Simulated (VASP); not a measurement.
# Li (Im-3m) in VASP: a series of runs

The runs below take Li through single point, with PBEsol.

All numbers are computed with VASP 6.6.1; they aren't measurements. Logs are shortened: lines on timing, memory, paths and dates and some standing lists are left out, and cuts for length are marked.

## 1. The cell of the first run

The structure is cubic, space group Im-3m (No. 229). Conventional cell: a = 3.429 Å, b = 3.429 Å, c = 3.429 Å, α = 90.00°, β = 90.00°, γ = 90.00°. Li (site symmetry m-3m) has 8 Li at 2.97 Å as nearest neighbours.

## 2. Single point, PBEsol (volume scaled by 0.94)

Contents of INCAR:

```
SYSTEM = Li
PREC = Accurate
ENCUT = 520
EDIFF = 1E-6
ISMEAR = -1
SIGMA = 0.08
LREAL = .FALSE.
LASPH = .TRUE.
NELM = 100
ALGO = Normal
ISIF = 2
LWAVE = .FALSE.
LCHARG = .FALSE.
GGA = PS
NBANDS = 8
```

Contents of KPOINTS:

```
Automatic mesh
0
G
  15 15 15
  0 0 0
```

Contents of POSCAR:

```
Li
1.0
   -1.7142756902      1.7142756902      1.7142756902
    1.7142756902     -1.7142756902      1.7142756902
    1.7142756902      1.7142756902     -1.7142756902
Li
1
Direct
    0.0000000000      0.0000000000      0.0000000000
```

Potentials or basis: VASP PAW PBE potentials, release 64 (Li_sv).

Started as:

```bash
$ cat potpaw_PBE.64/Li_sv/POTCAR > POTCAR
$ mpirun -np 1 vasp_std > vasp.out
```

OUTCAR:

```text
SYSTEM = Li
   PREC = Accurate
   ENCUT = 520
   EDIFF = 1E-6
   ISMEAR = -1
   LREAL = .FALSE.
   LASPH = .TRUE.
   NELM = 100
   ISIF = 2
   GGA = PS

 ion  position               nearest neighbor table
   1  0.000  0.000  0.000-

  LATTYP: Found a body centered cubic cell.
 ALAT       =     3.4285513804

  Lattice vectors:

 A1 = (  -1.7142756902,   1.7142756902,   1.7142756902)
 A2 = (   1.7142756902,  -1.7142756902,   1.7142756902)
 A3 = (   1.7142756902,   1.7142756902,  -1.7142756902)

Analysis of symmetry for initial positions (statically):
=====================================================================
 Subroutine PRICEL returns:
 Original cell was already a primitive cell.

 Routine SETGRP: Setting up the symmetry group for a
 body centered cubic supercell.

 Subroutine GETGRP returns: Found 48 space group operations
 (whereof 48 operations were pure point group operations)
 out of a pool of 48 trial point group operations.

The static configuration has the point symmetry O_h .

Analysis of symmetry for dynamics (positions and initial velocities):
=====================================================================
 Subroutine PRICEL returns:
 Original cell was already a primitive cell.

 Routine SETGRP: Setting up the symmetry group for a
 body centered cubic supercell.

 Subroutine GETGRP returns: Found 48 space group operations
 (whereof 48 operations were pure point group operations)
 out of a pool of 48 trial point group operations.

The dynamic configuration has the point symmetry O_h .

 Subroutine INISYM returns: Found 48 space group operations
 (whereof 48 operations are pure point group operations),
 and found     1 'primitive' translations

----------------------------------------------------------------------------------------

                                     Primitive cell

  volume of cell :      20.1512

  direct lattice vectors                    reciprocal lattice vectors
    -1.714275690  1.714275690  1.714275690     0.000000000  0.291668372  0.291668372
     1.714275690 -1.714275690  1.714275690     0.291668372  0.000000000  0.291668372
     1.714275690  1.714275690 -1.714275690     0.291668372  0.291668372  0.000000000

  length of vectors
     2.969212594  2.969212594  2.969212594     0.412481368  0.412481368  0.412481368

  position of ions in fractional coordinates (direct lattice)
     0.000000000  0.000000000  0.000000000

[... 71 lines left out ...]
   LSORBIT =      F    spin-orbit coupling
   LASPH  =      T    aspherical Exc in radial PAW
   ENCUT  =  520.0 eV  38.22 Ry    6.18 a.u.   5.52  5.52  5.52*2*pi/ulx,y,z
   NELM   =    100;   NELMIN=  2; NELMDL= -5     # of ELM steps
   EDIFF  = 0.1E-05   stopping-criterion for ELM
   LREAL  =      F    real-space projection
   EDIFFG = 0.1E-04   stopping-criterion for IOM
   NSW    =      0    number of steps for IOM
   IBRION =     -1    ionic relax: 0-MD 1-quasi-New 2-CG
   NFREE  =      0    steps in history (QN), initial steepest desc. (CG)
   ISIF   =      2    stress and relaxation
   ISYM   =      2    0-nonsym 1-usesym 2-fastsym
   POTIM  = 0.5000    time-step for ionic-motion
   TEBEG  =    0.0;   TEEND  =   0.0 temperature during run
   PSTRESS=    0.0 pullay stress
   NELECT =       3.0000    total number of electrons
   NUPDOWN=      -1.0000    fix difference up-down
   EMIN   =  10.00;   EMAX   =-10.00  energy-range for DOS
   EFERMI =   0.00;   METHOD = LEGACY
   ISMEAR =    -1;   SIGMA  =   0.08  broadening in eV -4-tet -1-fermi 0-gaus
   EFERMI_NEDOS =   21; number of points for ismear=-14 and -15
   IALGO  =     38    algorithm
   IMIX   =      4    mixing-type and parameters
     AMIX     =   0.40;   BMIX     =  1.00
     AMIX_MAG =   1.60;   BMIX_MAG =  1.00
  volume/ion in A,a.u.               =      20.15       135.99
  Fermi-wavevector in a.u.,A,eV,Ry     =   0.867657  1.639633 10.242849  0.752828
  Thomas-Fermi vector in A             =   1.986222
   LORBIT       =      0    0 simple, 1 ext, 2 COOP (PROOUT), +10 PAW based schemes
   GGA     = PS    functional components
   LHFCALC =     F    Hartree Fock is set to
   AEXX    =    0.0000 exact exchange contribution
   IVDW    =     0    specifies the selected vdW correction
   LEPSILON=     F    determine dielectric tensor
   LRPA    =     F    only Hartree local field effects (RPA)
 non-spin polarized calculation
  energy-cutoff  :      520.00
  volume of cell :       20.15
 maximum number of plane-waves:       560
 NGX is ok and might be reduce to    24
   NGX = 11   NGY = 11   NGZ = 11

 number of electron       3.0000002 magnetization

 Free energy of the ion-electron system (eV)
  ---------------------------------------------------
  ext. energy  EPLUGINS =         0.00000000
  ---------------------------------------------------
  free energy    TOTEN  =        -1.97016156 eV

  energy without entropy =       -1.95929824  energy(sigma->0) =       -1.96472990

 E-fermi :   0.6762     XC(G=0):  -7.0319

 val. band max:        0.6228155176   @ k =  -0.3333   0.3333   0.2667
 cond. band min:       0.6981672128   @ k =   0.2000   0.2000   0.1333
 fundamental gap:      0.0753516952
 Fermi energy:         0.6761561172

 k-point     1 :       0.0000    0.0000    0.0000
  band No.  band energies     occupation
      1     -45.2598      2.00000
      2      -2.9191      2.00000
      3      15.3344      0.00000
      4      15.3344      0.00000
      5      15.3344      0.00000
      6      20.0736      0.00000
      7      20.0736      0.00000
      8      20.0736      0.00000
[... 243 lines left out ...]
 k-point    24 :       0.4000    0.2000    0.0000
  band No.  band energies     occupation
      1     -45.2370      2.00000
      2       1.6410      0.00001
      3       3.9179      0.00000
      4       8.0267      0.00000
      5      11.4100      0.00000
      6      17.9784      0.00000
      7      19.7130      0.00000
      8      21.9080      0.00000

 [... further k-points ...]
[... 5 lines left out ...]
  --------------------------------------------------------------------------------------
  -------------------------------------------------------------------------------------
  Total       -0.0035551     -0.0035551     -0.0035551      0.0000000      0.0000000      0.0000000
  in kB       -0.2826608     -0.2826608     -0.2826608      0.0000000      0.0000000      0.0000000
  external PRESSURE =      -0.2826608 kB  Pullay stress =       0.0000000 kB

 VOLUME and BASIS-vectors are now :
 -----------------------------------------------------------------------------
  energy-cutoff  :      520.00
  volume of cell :       20.15
      direct lattice vectors                 reciprocal lattice vectors
    -1.714275690  1.714275690  1.714275690     0.000000000  0.291668372  0.291668372
     1.714275690 -1.714275690  1.714275690     0.291668372  0.000000000  0.291668372
     1.714275690  1.714275690 -1.714275690     0.291668372  0.291668372  0.000000000

 POSITION                                       TOTAL-FORCE (eV/Angst)
 -----------------------------------------------------------------------------------
      0.00000      0.00000      0.00000         0.000000      0.000000     -0.000000
 -----------------------------------------------------------------------------------
    total drift:                               -0.000000     -0.000000      0.000000

  FREE ENERGIE OF THE ION-ELECTRON SYSTEM (eV)
  ---------------------------------------------------
  free  energy   TOTEN  =        -1.9701615623 eV

  energy  without entropy=       -1.9592982362  energy(sigma->0) =       -1.96472990
```

OSZICAR:

```text
N       E                     dE             d eps       ncg     rms          rms(c)
DAV:   1    -0.189696857741E+00   -0.18970E+00   -0.70818E+02  1952   0.258E+02
DAV:   2    -0.195126193601E+01   -0.17616E+01   -0.17091E+01  2824   0.345E+01
DAV:   3    -0.197211772184E+01   -0.20856E-01   -0.20810E-01  2144   0.301E+00
DAV:   4    -0.197250032872E+01   -0.38261E-03   -0.38261E-03  2968   0.324E-01
DAV:   5    -0.197250468056E+01   -0.43518E-05   -0.43518E-05  2192   0.157E-02    0.338E-01
DAV:   6    -0.197084836424E+01    0.16563E-02   -0.64442E-04  2704   0.110E-01    0.188E-01
DAV:   7    -0.197014876817E+01    0.69960E-03   -0.14762E-03  2528   0.179E-01    0.295E-02
DAV:   8    -0.197016368247E+01   -0.14914E-04   -0.15679E-04  2200   0.690E-02    0.269E-03
DAV:   9    -0.197016222147E+01    0.14610E-05   -0.26558E-06  2400   0.102E-02    0.734E-04
DAV:  10    -0.197016156226E+01    0.65921E-06   -0.11102E-07  1352   0.170E-03
   1 F= -.19701616E+01 E0= -.19647299E+01  d E =-.108633E-01
```

Run time: 32 s. Hardware: 1 thread of AMD EPYC 7R13, shared host; peak memory 0.11 GiB.

What came out:

| Property | Result |
| --- | --- |
| Free energy | -1.9702 eV |
| Band gap on the k mesh | none (metal or under the smearing width) |

Caveat: the cutoff is under 1.25 times the usual one of these potentials, so pressure, stress and relaxed cells hold a basis-set (Pulay) error; the PAW data sets were made with another functional, which shifts forces and pressure a little.

## 3. Single point, PBEsol (volume scaled by 0.98)

Contents of INCAR:

```
ALGO     = Normal         # electronic algorithm
EDIFF    = 1E-6           # SCF threshold, eV
ENCUT    = 520            # plane-wave cutoff, eV
GGA      = PS             # functional
ISIF     = 2              # what is computed and relaxed
ISMEAR   = -1             # smearing method
LASPH    = True           # aspherical terms in the spheres
LCHARG   = False          # write CHGCAR
LREAL    = False          # projectors in reciprocal space
LWAVE    = False          # write WAVECAR
NBANDS   = 8              # bands
NELM     = 100            # most SCF steps
PREC     = Accurate       # precision mode
SIGMA    = 0.08           # smearing width, eV
```

Contents of KPOINTS:

```
k-points
0
Gamma
  15 15 15
```

Contents of POSCAR:

```
Li
1.0
   -1.7382546797      1.7382546797      1.7382546797
    1.7382546797     -1.7382546797      1.7382546797
    1.7382546797      1.7382546797     -1.7382546797
Li
1
Direct
    0.0000000000      0.0000000000      0.0000000000
```

Potentials or basis: VASP PAW PBE potentials, release 64 (Li_sv).

Started as:

```bash
$ cat potpaw_PBE.64/Li_sv/POTCAR > POTCAR
$ mpirun -np 1 vasp_std > vasp.out
```

Wall time 30 s (1 thread of AMD EPYC 7R13, shared host); peak memory 0.11 GiB.

The run converged. Its results:

- Free energy: -1.9693 eV
- Band gap on the k mesh: none (metal or under the smearing width)

Levels at points of the mesh, in eV from the Fermi level:
| k point | band 1 | band 2 | band 3 | band 4 | band 5 | band 6 |
| --- | --- | --- | --- | --- | --- | --- |
| (0.00, 0.00, 0.00) | -46.01 | -3.54 | 14.24 | 14.24 | 14.24 | 18.88 |

Caveat: the cutoff is under 1.25 times the usual one of these potentials, so pressure, stress and relaxed cells hold a basis-set (Pulay) error; the PAW data sets were made with another functional, which shifts forces and pressure a little.

## 4. Single point, PBEsol (volume scaled by 1.01)

Contents of INCAR:

```
SYSTEM = Li
PREC = Accurate
ENCUT = 520
EDIFF = 1E-6
ISMEAR = -1
SIGMA = 0.08
LREAL = .FALSE.
LASPH = .TRUE.
NELM = 100
ALGO = Normal
ISIF = 2
LWAVE = .FALSE.
LCHARG = .FALSE.
GGA = PS
NBANDS = 8
```

Contents of KPOINTS:

```
regular mesh
0
G
  15 15 15
  0 0 0
```

Contents of POSCAR:

```
Li
1.0
   -1.7558139962      1.7558139962      1.7558139962
    1.7558139962     -1.7558139962      1.7558139962
    1.7558139962      1.7558139962     -1.7558139962
Li
1
Direct
    0.0000000000      0.0000000000      0.0000000000
```

Started as:

```bash
$ cat potpaw_PBE.64/Li_sv/POTCAR > POTCAR
$ mpirun -np 1 vasp_std > vasp.out
```

It took 31 s on 1 thread of AMD EPYC 7R13, shared host; peak memory 0.11 GiB.

The run converged. Its results:

```yaml
Free_energy: -1.9669 eV
Band_gap_on_the_k_mesh: none (metal or under the smearing width)
```

Levels at points of the mesh, in eV from the Fermi level:
| k point | band 1 | band 2 | band 3 | band 4 | band 5 |
| --- | --- | --- | --- | --- | --- |
| (0.00, 0.00, 0.00) | -46.06 | -3.50 | 13.94 | 13.94 | 13.94 |

Caveat: the cutoff is under 1.25 times the usual one of these potentials, so pressure, stress and relaxed cells hold a basis-set (Pulay) error; the PAW data sets were made with another functional, which shifts forces and pressure a little.

(Part 1 of 2 ends here.)
